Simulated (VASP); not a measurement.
# TePd (P6_3/mmc) in VASP: a series of runs, part 2 of 2

VASP 6.6.1.

**3. Relaxation of shape and atoms at fixed volume, r2SCAN (23.04 Å³/atom)**

This run uses another cell than the first one, of 23.04 Å³/atom.

POSCAR reads:

```
TePd
1.0
    4.2604021224      0.0000000000      0.0000000000
   -2.1302010612      3.6896164684      0.0000000000
    0.0000000000      0.0000000000      5.8622349705
Te Pd
2 2
Direct
    0.3333333333      0.6666666667      0.2500000000
    0.6666666667      0.3333333333      0.7500000000
    0.0000000000      0.0000000000      0.0000000000
    0.0000000000      0.0000000000      0.5000000000
```

INCAR.step1 reads:

```
  ALGO = Normal
  EDIFF = 1E-4
  ENCUT = 600
  GGA = PE
  ISMEAR = 0
  LASPH = True
  LCHARG = False
  LREAL = False
  LWAVE = True
  NELM = 100
  PREC = Accurate
  SIGMA = 0.1
```

INCAR.step2 reads:

```
  ALGO = Normal
  EDIFF = 1E-6
  EDIFFG = -0.01
  ENCUT = 600
  IBRION = 2
  ISIF = 4
  ISMEAR = 0
  ISTART = 1
  LASPH = True
  LCHARG = False
  LMIXTAU = True
  LREAL = False
  LWAVE = False
  METAGGA = R2SCAN
  NELM = 100
  NSW = 50
  PREC = Accurate
  SIGMA = 0.1
```

KPOINTS reads:

```
k-points
0
Gamma
  12 12 8
```

Potentials or basis: VASP PAW PBE potentials, release 64 (Te, Pd).

On the command line:

```
$ cat potpaw_PBE.64/Te/POTCAR potpaw_PBE.64/Pd/POTCAR > POTCAR
$ cp INCAR.step1 INCAR
$ mpirun -np 1 vasp_std > vasp.out
$ cp INCAR.step2 INCAR
$ mpirun -np 1 vasp_std > vasp.out
```

OUTCAR:

```text
EDIFF = 1E-6
   EDIFFG = -0.01
   ENCUT = 600
   IBRION = 2
   ISIF = 4
   ISMEAR = 0
   ISTART = 1
   LASPH = True
   LREAL = False
   METAGGA = R2SCAN
   NELM = 100
   NSW = 50
   PREC = Accurate

 ion  position               nearest neighbor table
   1  0.333  0.667  0.250-   3 2.86   4 2.86   3 2.86   4 2.86   3 2.86   4 2.86
   2  0.667  0.333  0.750-   3 2.86   4 2.86   3 2.86   4 2.86   3 2.86   4 2.86
   3  0.000  0.000  0.000-   1 2.86   2 2.86   2 2.86   1 2.86   2 2.86   1 2.86   4 2.93   4 2.93

   4  0.000  0.000  0.500-   1 2.86   2 2.86   2 2.86   1 2.86   2 2.86   1 2.86   3 2.93   3 2.93

  LATTYP: Found a hexagonal cell.
 ALAT       =     4.2604021224
 C/A-ratio  =     1.3759816097
[... 803 lines left out ...]
  -------------------------------------------------------------------------------------
  Total       -3.0102801     -3.0102801     -2.9618066      0.0000000     -0.0000000      0.0000000
  in kB      -52.3386415    -52.3386415    -51.4958516      0.0000000     -0.0000000      0.0000000
  external PRESSURE =     -52.0577116 kB  Pullay stress =       0.0000000 kB

 VOLUME and BASIS-vectors are now :
 -----------------------------------------------------------------------------
  energy-cutoff  :      600.00
  volume of cell :       92.15
      direct lattice vectors                 reciprocal lattice vectors
     4.258912392  0.000000000  0.000000000     0.234801731  0.135562842  0.000000000
    -2.129456196  3.688326324  0.000000000     0.000000000  0.271125685 -0.000000000
    -0.000000000  0.000000000  5.866336806     0.000000000  0.000000000  0.170464130

 POSITION                                       TOTAL-FORCE (eV/Angst)
 -----------------------------------------------------------------------------------
     -0.00000      2.45888      1.46658        -0.000000     -0.000000      0.000000
      2.12946      1.22944      4.39975         0.000000      0.000000      0.000000
      0.00000      0.00000      0.00000        -0.000000     -0.000000      0.000000
     -0.00000      0.00000      2.93317         0.000000     -0.000000      0.000000
 -----------------------------------------------------------------------------------
    total drift:                               -0.000000      0.000000     -0.000000

  FREE ENERGIE OF THE ION-ELECTRON SYSTEM (eV)
  ---------------------------------------------------
  free  energy   TOTEN  =       -98.0871052686 eV

  energy  without entropy=      -98.0739013587  energy(sigma->0) =      -98.08050331

 reached required accuracy - stopping structural energy minimisation
```

OUTCAR.step1:

```text
EDIFF = 1E-4
   ENCUT = 600
   GGA = PE
   ISMEAR = 0
[... 785 lines left out ...]
     -0.00000      2.45974      1.46556        -0.000000      0.000000      0.000000
      2.13020      1.22987      4.39668         0.000000     -0.000000      0.000000
      0.00000      0.00000      0.00000        -0.000000     -0.000000      0.000000
      0.00000      0.00000      2.93112         0.000000     -0.000000      0.000000
 -----------------------------------------------------------------------------------
    total drift:                               -0.000000      0.000000     -0.000000

  FREE ENERGIE OF THE ION-ELECTRON SYSTEM (eV)
  ---------------------------------------------------
  free  energy   TOTEN  =       -18.0990977866 eV

  energy  without entropy=      -18.0859942128  energy(sigma->0) =      -18.09254600
```

OSZICAR.step1:

```text
N       E                     dE             d eps       ncg     rms          rms(c)
DAV:   1     0.190553307799E+03    0.19055E+03   -0.15330E+04  3800   0.158E+03
DAV:   2    -0.850661710202E+01   -0.19906E+03   -0.18879E+03  4224   0.288E+02
DAV:   3    -0.180846370257E+02   -0.95780E+01   -0.91870E+01  4488   0.598E+01
DAV:   4    -0.182747823547E+02   -0.19015E+00   -0.18974E+00  4484   0.909E+00
DAV:   5    -0.182785177829E+02   -0.37354E-02   -0.37349E-02  4332   0.127E+00    0.125E+01
DAV:   6    -0.181412097908E+02    0.13731E+00   -0.30690E-01  4088   0.522E+00    0.738E+00
DAV:   7    -0.181191527749E+02    0.22057E-01   -0.18982E-01  4008   0.353E+00    0.157E+00
DAV:   8    -0.180996726412E+02    0.19480E-01   -0.10286E-01  3880   0.341E+00    0.101E+00
DAV:   9    -0.180999546393E+02   -0.28200E-03   -0.46675E-03  4172   0.407E-01    0.752E-01
DAV:  10    -0.180993441055E+02    0.61053E-03   -0.61635E-03  3916   0.683E-01    0.275E-01
DAV:  11    -0.180991100765E+02    0.23403E-03   -0.40270E-04  3412   0.226E-01    0.219E-01
DAV:  12    -0.180990977866E+02    0.12290E-04   -0.87158E-05  1920   0.563E-02
   1 F= -.18099098E+02 E0= -.18092546E+02  d E =-.131036E-01
```

It took 42 min on 1 thread of Oxide Virtual Turin-like, shared host; peak memory 0.38 GiB.

What came out:

```yaml
Free_energy: -98.0871 eV
Energy_gained_by_relaxing: 0.0 meV/atom
Ionic_steps: 2
Pressure_after_relaxing: -5.2 GPa
Band_gap_on_the_k_mesh: zero (bands 16 and 17 overlap by 1.16 eV)
```

Final structure:
```cif
data_structure
_symmetry_space_group_name_H-M 'P 1'
_symmetry_Int_Tables_number 1
_cell_length_a 4.2589
_cell_length_b 4.2589
_cell_length_c 5.8663
_cell_angle_alpha 90.000
_cell_angle_beta 90.000
_cell_angle_gamma 120.000
_cell_volume 92.15
loop_
_atom_site_label
_atom_site_type_symbol
_atom_site_fract_x
_atom_site_fract_y
_atom_site_fract_z
_atom_site_occupancy
Te1 Te 0.33333 0.66667 0.25000 1
Te2 Te 0.66667 0.33333 0.75000 1
Pd1 Pd 0.00000 0.00000 0.00000 1
Pd2 Pd 0.00000 0.00000 0.50000 1
```

Levels at points of the mesh, in eV from the Fermi level:
| k point | band 14 | band 15 | band 16 | band 17 | band 18 | band 19 |
| --- | --- | --- | --- | --- | --- | --- |
| (0.00, 0.00, 0.00) | -1.10 | -0.39 | 0.31 | 1.64 | 1.64 | 2.94 |
| (0.50, 0.00, 0.00) | -2.04 | -2.01 | -1.49 | 0.75 | 2.02 | 4.17 |
| (0.00, 0.00, 0.50) | -1.74 | 0.75 | 0.75 | 0.75 | 0.75 | 4.68 |
| (0.50, 0.00, 0.50) | -2.42 | -0.36 | -0.36 | 0.39 | 0.39 | 3.55 |

Caveat: the PAW data sets were made with another functional, which shifts forces and pressure a little; spin-orbit coupling is left out, which moves the levels of the heavy elements.

**4. Relaxation of shape and atoms at fixed volume, r2SCAN (22.39 Å³/atom)**

This run uses another cell than the first one, of 22.39 Å³/atom.

POSCAR reads:

```
TePd
1.0
    4.2236993378      0.0000000000      0.0000000000
   -2.1118496689      3.6578309245      0.0000000000
    0.0000000000      0.0000000000      5.7957517488
Te Pd
2 2
Direct
    0.3333333333      0.6666666667      0.2500000000
    0.6666666667      0.3333333333      0.7500000000
    0.0000000000      0.0000000000      0.0000000000
    0.0000000000      0.0000000000      0.5000000000
```

INCAR.step1 reads:

```
PREC = Accurate ; ENCUT = 600
ISMEAR = 0 ; SIGMA = 0.1
LREAL = F ; LASPH = T
NELM = 60 ; GGA = PE
ALGO = Normal ; EDIFF = 1E-4
LWAVE = T ; LCHARG = F
```

INCAR.step2 reads:

```
PREC = Accurate ; ENCUT = 600
EDIFF = 1E-7 ; ISMEAR = 0
SIGMA = 0.1 ; LREAL = F
LASPH = T ; NELM = 60
ALGO = Normal ; ISIF = 4
LWAVE = F ; LCHARG = F
METAGGA = R2SCAN ; LMIXTAU = T
IBRION = 2 ; NSW = 50
EDIFFG = -0.01 ; ISTART = 1
```

KPOINTS reads:

```
Automatic mesh
0
Gamma
  12 12 8
```

On the command line:

```
$ cat potpaw_PBE.64/Te/POTCAR potpaw_PBE.64/Pd/POTCAR > POTCAR
$ cp INCAR.step1 INCAR
$ mpirun -np 1 vasp_std > vasp.out
$ cp INCAR.step2 INCAR
$ mpirun -np 1 vasp_std > vasp.out
```

Wall time 18 min (1 thread of Oxide Virtual Turin-like, shared host); peak memory 0.38 GiB.

Results (log left out):

```
Free energy               : -98.1522 eV
Energy gained by relaxing : 0.0 meV/atom
Ionic steps               : 2
Pressure after relaxing   : -2.8 GPa
Band gap on the k mesh    : zero (bands 16 and 17 overlap by 1.20 eV)
```

Stress tensor (GPa, compression positive):
```
-2.84  0.00  0.00
 0.00 -2.84  0.00
 0.00  0.00 -2.74
```

Final structure:
```
CELL_PARAMETERS angstrom
4.22183 0.00000 0.00000
-2.11092 3.65621 0.00000
0.00000 0.00000 5.80088
ATOMIC_POSITIONS crystal
Te 0.33333 0.66667 0.25000
Te 0.66667 0.33333 0.75000
Pd 0.00000 0.00000 0.00000
Pd 0.00000 0.00000 0.50000
```

Levels at points of the mesh, in eV from the Fermi level:
| k point | band 13 | band 14 | band 15 | band 16 | band 17 | band 18 | band 19 | band 20 |
| --- | --- | --- | --- | --- | --- | --- | --- | --- |
| (0.00, 0.00, 0.00) | -1.14 | -1.14 | -0.39 | 0.34 | 1.69 | 1.69 | 2.87 | 3.53 |
| (0.50, 0.00, 0.00) | -2.29 | -2.13 | -2.11 | -1.52 | 0.78 | 2.11 | 4.17 | 4.41 |
| (0.00, 0.00, 0.50) | -1.79 | -1.79 | 0.78 | 0.78 | 0.78 | 0.78 | 4.75 | 4.75 |
| (0.50, 0.00, 0.50) | -2.54 | -2.54 | -0.40 | -0.40 | 0.43 | 0.43 | 3.58 | 3.58 |

Caveat: the PAW data sets were made with another functional, which shifts forces and pressure a little; spin-orbit coupling is left out, which moves the levels of the heavy elements.

**5. Overview**

| cell | gap on the mesh (eV) | pressure (GPa) |
| --- | --- | --- |
| relaxed from a = 4.101, b = 4.101, c = 5.612 Å, angles 90.0, 90.0, 120.0°, 4 atoms | none | 7.8 |
| relaxed from a = 4.260, b = 4.260, c = 5.862 Å, angles 90.0, 90.0, 120.0°, 4 atoms | none | -5.2 |
| relaxed from a = 4.224, b = 4.224, c = 5.796 Å, angles 90.0, 90.0, 120.0°, 4 atoms | none | -2.8 |

Alike in all rows: task relaxation of shape and atoms at fixed volume; level r2SCAN; potentials or basis VASP PAW PBE potentials, release 64 (Te, Pd); no spin polarisation; k mesh 12 × 12 × 8; cutoff (eV) 600; smearing gaussian 0.1 eV.

Caveats: the PAW data sets were made with another functional, which shifts forces and pressure a little; spin-orbit coupling is left out, which moves the levels of the heavy elements.

Total energies depend on the potentials used, so only differences within one code and one set of settings carry meaning.
